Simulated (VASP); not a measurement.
# TiSb2 (I4/mcm) in VASP: further runs

TiSb2 is run at these levels: PBEsol; tasks: single point, relaxation of shape and atoms at fixed volume.

All numbers are computed with VASP 6.6.1; they aren't measurements. Logs are shortened: lines on timing, memory, paths and dates and some standing lists are left out, and cuts for length are marked.

## Step 1: The cell of the first run

It takes space group I4/mcm (No. 140, tetragonal). The conventional cell has a = 6.388 Å, b = 6.388 Å, c = 5.425 Å, α = 90.00°, β = 90.00°, γ = 90.00°. Ti (site symmetry 422) has 2 Ti at 2.71 Å and 8 Sb at 2.77 Å within 3.6 Å. Within 3.7 Å of Sb (site symmetry m2m) lie 4 Ti at 2.77 Å and 11 Sb at 2.77 to 3.42 Å.

## Step 2: Single point, PBEsol (volume scaled by 0.88, then relaxed in part)

INCAR

```
SYSTEM = TiSb2
  PREC = Accurate
  ENCUT = 520
  EDIFF = 1E-7
  ISMEAR = 0
  SIGMA = 0.1
  LREAL = .FALSE.
  LASPH = .TRUE.
  NELM = 80
  ALGO = Normal
  ISIF = 2
  LWAVE = .FALSE.
  LCHARG = .FALSE.
  GGA = PS
  NBANDS = 31
```

KPOINTS

```
regular mesh
0
G
  8 8 8
  0 0 0
```

POSCAR

```
TiSb2
1.0
   -3.1940428844      3.1940428844      2.7122942520
    3.1940428844     -3.1940428844      2.7122942520
    3.1940428844      3.1940428844     -2.7122942520
Ti Sb
2 4
Direct
    0.2500000000      0.2500000000      0.0000000000
    0.7500000000      0.7500000000      0.0000000000
    0.6535715112      0.1535715112      0.8071430224
    0.1535715112      0.3464284888      0.5000000000
    0.3464284888      0.8464284888      0.1928569776
    0.8464284888      0.6535715112      0.5000000000
```

Potentials or basis: VASP PAW PBE potentials, release 64 (Ti_sv, Sb).

Command:

```
> cat potpaw_PBE.64/Ti_sv/POTCAR potpaw_PBE.64/Sb/POTCAR > POTCAR
> mpirun -np 1 vasp_std > vasp.out
```

OUTCAR:

```text
SYSTEM = TiSb2
   PREC = Accurate
   ENCUT = 520
   EDIFF = 1E-7
   ISMEAR = 0
   LREAL = .FALSE.
   LASPH = .TRUE.
   NELM = 80
   ISIF = 2
   GGA = PS

 ion  position               nearest neighbor table
   1  0.250  0.250  0.000-   2 2.71   2 2.71   3 2.77   4 2.77   5 2.77   4 2.77   6 2.77   6 2.77
                             3 2.77   5 2.77
   2  0.750  0.750  0.000-   1 2.71   1 2.71   3 2.77   5 2.77   6 2.77   6 2.77   4 2.77   4 2.77
                             5 2.77   3 2.77
   3  0.654  0.154  0.807-   1 2.77   2 2.77   1 2.77   2 2.77   5 2.77   5 3.22   5 3.22   6 3.35
                             4 3.35   4 3.35   6 3.35   6 3.42   4 3.42   4 3.42   6 3.42
   4  0.154  0.346  0.500-   2 2.77   1 2.77   1 2.77   2 2.77   6 2.77   6 3.22   6 3.22   3 3.35
                             5 3.35   3 3.35   5 3.35   5 3.42   5 3.42   3 3.42   3 3.42
   5  0.346  0.846  0.193-   1 2.77   2 2.77   1 2.77   2 2.77   3 2.77   3 3.22   3 3.22   4 3.35
                             6 3.35   6 3.35   4 3.35   4 3.42   6 3.42   6 3.42   4 3.42
   6  0.846  0.654  0.500-   1 2.77   2 2.77   2 2.77   1 2.77   4 2.77   4 3.22   4 3.22   3 3.35
                             5 3.35   3 3.35   5 3.35   5 3.42   5 3.42   3 3.42   3 3.42

  LATTYP: Found a body centered tetragonal cell.
 ALAT       =     6.3880857688
 C/A-ratio  =     0.8491727726

  Lattice vectors:

 A1 = (  -3.1940428844,   3.1940428844,   2.7122942520)
 A2 = (   3.1940428844,  -3.1940428844,   2.7122942520)
 A3 = (   3.1940428844,   3.1940428844,  -2.7122942520)

Analysis of symmetry for initial positions (statically):
=====================================================================
 Subroutine PRICEL returns:
 Original cell was already a primitive cell.

 Routine SETGRP: Setting up the symmetry group for a
 body centered tetragonal supercell.

 Subroutine GETGRP returns: Found 16 space group operations
 (whereof  8 operations were pure point group operations)
 out of a pool of 16 trial point group operations.

The static configuration has the point symmetry C_4h.
 The point group associated with its full space group is D_4h.

Analysis of symmetry for dynamics (positions and initial velocities):
=====================================================================
 Subroutine PRICEL returns:
 Original cell was already a primitive cell.

 Routine SETGRP: Setting up the symmetry group for a
 body centered tetragonal supercell.

 Subroutine GETGRP returns: Found 16 space group operations
 (whereof  8 operations were pure point group operations)
 out of a pool of 16 trial point group operations.

The dynamic configuration has the point symmetry C_4h.
 The point group associated with its full space group is D_4h.

 Subroutine INISYM returns: Found 16 space group operations
 (whereof  8 operations are pure point group operations),
 and found     1 'primitive' translations

----------------------------------------------------------------------------------------

                                     Primitive cell

  volume of cell :     110.6823

  direct lattice vectors                    reciprocal lattice vectors
    -3.194042884  3.194042884  2.712294252     0.000000000  0.156541417  0.184345780
     3.194042884 -3.194042884  2.712294252     0.156541417  0.000000000  0.184345780
     3.194042884  3.194042884 -2.712294252     0.156541417  0.156541417  0.000000000

  length of vectors
     5.268810113  5.268810113  5.268810113     0.241844127  0.241844127  0.221382995

  position of ions in fractional coordinates (direct lattice)
     0.250000000  0.250000000  0.000000000
     0.750000000  0.750000000  0.000000000
     0.653571511  0.153571511  0.807143022
     0.153571511  0.346428489  0.500000000
     0.346428489  0.846428489  0.192856978
     0.846428489  0.653571511  0.500000000

  ion indices of the primitive-cell ions
   primitive index   ion index
                 1           1
                 2           2
                 3           3
                 4           4
                 5           5
                 6           6

----------------------------------------------------------------------------------------

 KPOINTS: regular mesh

Automatic generation of k-mesh.
 Grid dimensions read from file:
 generate k-points for:    8    8    8

 Generating k-lattice:

  Cartesian coordinates                     Fractional coordinates (reciprocal lattice)
     0.000000000  0.019567677  0.023043223     0.125000000  0.000000000  0.000000000
     0.019567677  0.000000000  0.023043223     0.000000000  0.125000000  0.000000000
     0.019567677  0.019567677  0.000000000     0.000000000  0.000000000  0.125000000

  Length of vectors
     0.030230516  0.030230516  0.027672874

  Shift w.r.t. Gamma in fractional coordinates (k-lattice)
     0.000000000  0.000000000  0.000000000

 Subroutine IBZKPT returns following result:
 ===========================================

 Found     59 irreducible k-points:

 Following reciprocal coordinates:
            Coordinates               Weight
  0.000000  0.000000  0.000000      1.000000
  0.125000 -0.000000  0.000000      8.000000
  0.250000 -0.000000  0.000000      8.000000
  0.375000 -0.000000  0.000000      8.000000
  0.500000 -0.000000  0.000000      4.000000
  0.125000  0.125000  0.000000      8.000000
[... 16 lines left out ...]
  0.250000  0.125000  0.125000     16.000000
  0.375000  0.125000  0.125000      8.000000
 [... further k-points ...]
   k-points           NKPTS =     59   k-points in BZ     NKDIM =     59   number of bands    NBANDS=     31
   number of dos      NEDOS =    301   number of ions     NIONS =      6
   total plane-waves  NPLWV =  64000
   dimension x,y,z NGX =    40 NGY =   40 NGZ =   40
   dimension x,y,z NGXF=    80 NGYF=   80 NGZF=   80
   ions per type =               2   4
   NGX,Y,Z   is equivalent  to a cutoff of  12.62, 12.62, 12.62 a.u.
   NGXF,Y,Z  is equivalent  to a cutoff of  25.24, 25.24, 25.24 a.u.
 SYSTEM =  TiSb2
   PREC   = accura    normal or accurate (medium, high low for compatibility)
   ISTART =      0    job   : 0-new  1-cont  2-samecut
   ICHARG =      2    charge: 1-file 2-atom 10-const
   ISPIN  =      1    spin polarized calculation?
   LNONCOLLINEAR =      F non collinear calculations
   LSORBIT =      F    spin-orbit coupling
   LASPH  =      T    aspherical Exc in radial PAW
   ENCUT  =  520.0 eV  38.22 Ry    6.18 a.u.   9.80  9.80  9.80*2*pi/ulx,y,z
   NELM   =     80;   NELMIN=  2; NELMDL= -5     # of ELM steps
   EDIFF  = 0.1E-06   stopping-criterion for ELM
   LREAL  =      F    real-space projection
   EDIFFG = 0.1E-05   stopping-criterion for IOM
   NSW    =      0    number of steps for IOM
   IBRION =     -1    ionic relax: 0-MD 1-quasi-New 2-CG
   NFREE  =      0    steps in history (QN), initial steepest desc. (CG)
   ISIF   =      2    stress and relaxation
   ISYM   =      2    0-nonsym 1-usesym 2-fastsym
   POTIM  = 0.5000    time-step for ionic-motion
   TEBEG  =    0.0;   TEEND  =   0.0 temperature during run
   PSTRESS=    0.0 pullay stress
   NELECT =      44.0000    total number of electrons
   NUPDOWN=      -1.0000    fix difference up-down
   EMIN   =  10.00;   EMAX   =-10.00  energy-range for DOS
   EFERMI =   0.00;   METHOD = LEGACY
   ISMEAR =     0;   SIGMA  =   0.10  broadening in eV -4-tet -1-fermi 0-gaus
   EFERMI_NEDOS =   21; number of points for ismear=-14 and -15
   IALGO  =     38    algorithm
   IMIX   =      4    mixing-type and parameters
     AMIX     =   0.40;   BMIX     =  1.00
     AMIX_MAG =   1.60;   BMIX_MAG =  1.00
  volume/ion in A,a.u.               =      18.45       124.49
  Fermi-wavevector in a.u.,A,eV,Ry     =   1.203741  2.274740 19.714730  1.448992
  Thomas-Fermi vector in A             =   2.339486
   LORBIT       =      0    0 simple, 1 ext, 2 COOP (PROOUT), +10 PAW based schemes
   GGA     = PS    functional components
   LHFCALC =     F    Hartree Fock is set to
   AEXX    =    0.0000 exact exchange contribution
   IVDW    =     0    specifies the selected vdW correction
   LEPSILON=     F    determine dielectric tensor
   LRPA    =     F    only Hartree local field effects (RPA)
 non-spin polarized calculation
 Gauss-broadening in eV      SIGMA  =   0.10
  energy-cutoff  :      520.00
  volume of cell :      110.68
 maximum number of plane-waves:      2999
   NGX = 19   NGY = 19   NGZ = 19

 number of electron      44.0000007 magnetization

 Free energy of the ion-electron system (eV)
  ---------------------------------------------------
  ext. energy  EPLUGINS =         0.00000000
  ---------------------------------------------------
  free energy    TOTEN  =       -37.01813113 eV

  energy without entropy =      -37.01068548  energy(sigma->0) =      -37.01440831

 E-fermi :  11.8113     XC(G=0): -11.7935

 val. band max:       11.7643954474   @ k =   0.2500   0.2500   0.2500
 cond. band min:      11.8237971654   @ k =   0.2500   0.2500   0.1250
 fundamental gap:      0.0594017180
 Fermi energy:        11.8113090146

 k-point     1 :       0.0000    0.0000    0.0000
  band No.  band energies     occupation
      1     -44.6292      2.00000
      2     -44.5332      2.00000
      3     -21.3232      2.00000
      4     -21.1167      2.00000
      5     -21.1167      2.00000
      6     -21.0273      2.00000
[... 23 lines left out ...]
     30      14.7981      0.00000
     31      15.6547      0.00000

 k-point     2 :       0.1250   -0.0000    0.0000
  band No.  band energies     occupation
      1     -44.6256      2.00000
      2     -44.5369      2.00000
      3     -21.2976      2.00000
      4     -21.1135      2.00000
      5     -21.1135      2.00000
      6     -21.0309      2.00000
[... 23 lines left out ...]
     30      14.7281      0.00000
     31      15.5003      0.00000

 k-point     3 :       0.2500   -0.0000    0.0000
  band No.  band energies     occupation
      1     -44.6153      2.00000
      2     -44.5474      2.00000
      3     -21.2241      2.00000
      4     -21.1042      2.00000
      5     -21.1042      2.00000
      6     -21.0410      2.00000
[... 703 lines left out ...]
     30      14.8137      0.00000
     31      15.0350      0.00000

 k-point    24 :       0.3750    0.1250    0.1250
  band No.  band energies     occupation
      1     -44.5816      2.00000
      2     -44.5816      2.00000
      3     -21.0768      2.00000
      4     -21.0768      2.00000
      5     -21.0695      2.00000
      6     -21.0695      2.00000
[... 23 lines left out ...]
     30      14.6123      0.00000
     31      15.1661      0.00000

 [... further k-points ...]

------------------------ aborting loop because EDIFF is reached ----------------------------------------

  FORCE on cell =-STRESS in cart. coord.  units (eV):
  Direction    XX          YY          ZZ          XY          YZ          ZX
  --------------------------------------------------------------------------------------
  -------------------------------------------------------------------------------------
  Total       11.8566025     11.8566025     11.6773329      0.0000000      0.0000000      0.0000000
  in kB      171.6297465    171.6297465    169.0347367      0.0000000      0.0000000      0.0000000
  external PRESSURE =     170.7647432 kB  Pullay stress =       0.0000000 kB

 VOLUME and BASIS-vectors are now :
 -----------------------------------------------------------------------------
  energy-cutoff  :      520.00
  volume of cell :      110.68
      direct lattice vectors                 reciprocal lattice vectors
    -3.194042884  3.194042884  2.712294252     0.000000000  0.156541417  0.184345780
     3.194042884 -3.194042884  2.712294252     0.156541417  0.000000000  0.184345780
     3.194042884  3.194042884 -2.712294252     0.156541417  0.156541417  0.000000000

 POSITION                                       TOTAL-FORCE (eV/Angst)
 -----------------------------------------------------------------------------------
      0.00000      0.00000      1.35615        -0.000000      0.000000     -0.000000
      0.00000      0.00000      4.06844        -0.000000     -0.000000     -0.000000
      0.98103      4.17507      0.00000         0.034107      0.034107     -0.000000
      2.21301      0.98103      0.00000        -0.034107      0.034107      0.000000
      2.21301     -0.98103      2.71229        -0.034107     -0.034107      0.000000
      0.98103      2.21301      2.71229         0.034107     -0.034107      0.000000
 -----------------------------------------------------------------------------------
    total drift:                               -0.000000     -0.000000      0.000000

  FREE ENERGIE OF THE ION-ELECTRON SYSTEM (eV)
  ---------------------------------------------------
  free  energy   TOTEN  =       -37.0181311330 eV

  energy  without entropy=      -37.0106854843  energy(sigma->0) =      -37.01440831
```

It took 4.7 min on 1 thread of Intel Xeon Platinum 8488C (Sapphire Rapids), shared host; peak memory 0.35 GiB.

What came out:

| Property | Result |
| --- | --- |
| Free energy | -37.0181 eV |
| Pressure | 17.1 GPa |
| Largest force | 0.048 eV/Å |
| Band gap on the k mesh | zero (band 22 reaches 12.45 eV, above the bottom of band 23 at 11.76 eV) |

Forces in eV/Å, atoms in the order of the input:
```
Ti   0.000  0.000  0.000
Ti   0.000  0.000  0.000
Sb   0.034  0.034  0.000
Sb  -0.034  0.034  0.000
Sb  -0.034 -0.034  0.000
Sb   0.034 -0.034  0.000
```

Stress tensor (GPa, compression positive):
```
17.16  0.00  0.00
 0.00 17.16  0.00
 0.00  0.00 16.90
```

Caveat: the PAW data sets were made with another functional, which shifts forces and pressure a little; spin-orbit coupling is left out, which moves the levels of the heavy elements.

## Step 3: Single point, PBEsol (volume scaled by 0.91, then relaxed in part)

INCAR

```
SYSTEM = TiSb2
  ALGO = Normal
  EDIFF = 1E-7
  ENCUT = 520
  GGA = PS
  ISIF = 2
  ISMEAR = 0
  LASPH = .True.
  LCHARG = .True.
  LELF = .True.
  LREAL = .False.
  LVHAR = .True.
  LWAVE = .False.
  NBANDS = 31
  NELM = 60
  PREC = Accurate
  SIGMA = 0.1
```

KPOINTS

```
k-points
0
Gamma
  8 8 8
  0 0 0
```

POSCAR

```
TiSb2
1.0
   -3.2259666156      3.2259666156      2.7495224624
    3.2259666156     -3.2259666156      2.7495224624
    3.2259666156      3.2259666156     -2.7495224624
Ti Sb
2 4
Direct
    0.2500000000      0.2500000000      0.0000000000
    0.7500000000      0.7500000000      0.0000000000
    0.6534091369      0.1534091369      0.8068182739
    0.1534091369      0.3465908631      0.5000000000
    0.3465908631      0.8465908631      0.1931817261
    0.8465908631      0.6534091369      0.5000000000
```

Potentials or basis: VASP PAW PBE potentials, release 64 (Ti_sv, Sb).

Command:

```
> cat potpaw_PBE.64/Ti_sv/POTCAR potpaw_PBE.64/Sb/POTCAR > POTCAR
> mpirun -np 1 vasp_std > vasp.out
```

Run time: 4.8 min. Hardware: 1 thread of Intel Xeon Platinum 8488C (Sapphire Rapids), shared host; peak memory 0.36 GiB.

Results (log left out):

| Item | Value |
| --- | --- |
| Free energy | -37.3553 eV |
| Pressure | 11.7 GPa |
| Largest force | 0.041 eV/Å |
| Band gap on the k mesh | zero (band 22 reaches 11.93 eV, above the bottom of band 23 at 11.27 eV) |

Forces on the atoms (eV/Å):
```
Ti   0.000  0.000  0.000
Ti   0.000  0.000  0.000
Sb   0.029  0.029  0.000
Sb  -0.029  0.029  0.000
Sb  -0.029 -0.029  0.000
Sb   0.029 -0.029  0.000
```

Stress tensor (GPa, compression positive):
```
11.81  0.00  0.00
 0.00 11.81  0.00
 0.00  0.00 11.56
```

Levels at points of the mesh, in eV from the Fermi level:
| k point | band 20 | band 21 | band 22 | band 23 | band 24 | band 25 |
| --- | --- | --- | --- | --- | --- | --- |
| (0.00, 0.00, 0.00) | -2.50 | -2.00 | -1.10 | 0.39 | 0.85 | 1.73 |
| (0.50, 0.00, 0.00) | -1.38 | -0.64 | -0.64 | 0.53 | 0.53 | 1.07 |
| (0.50, 0.50, 0.00) | -2.05 | -0.94 | -0.83 | 0.49 | 0.72 | 1.29 |
| (0.50, 0.50, 0.50) | -0.66 | -0.55 | 0.63 | 0.63 | 0.68 | 0.81 |

Caveat: the PAW data sets were made with another functional, which shifts forces and pressure a little; spin-orbit coupling is left out, which moves the levels of the heavy elements.

[end of part 1 of 3]
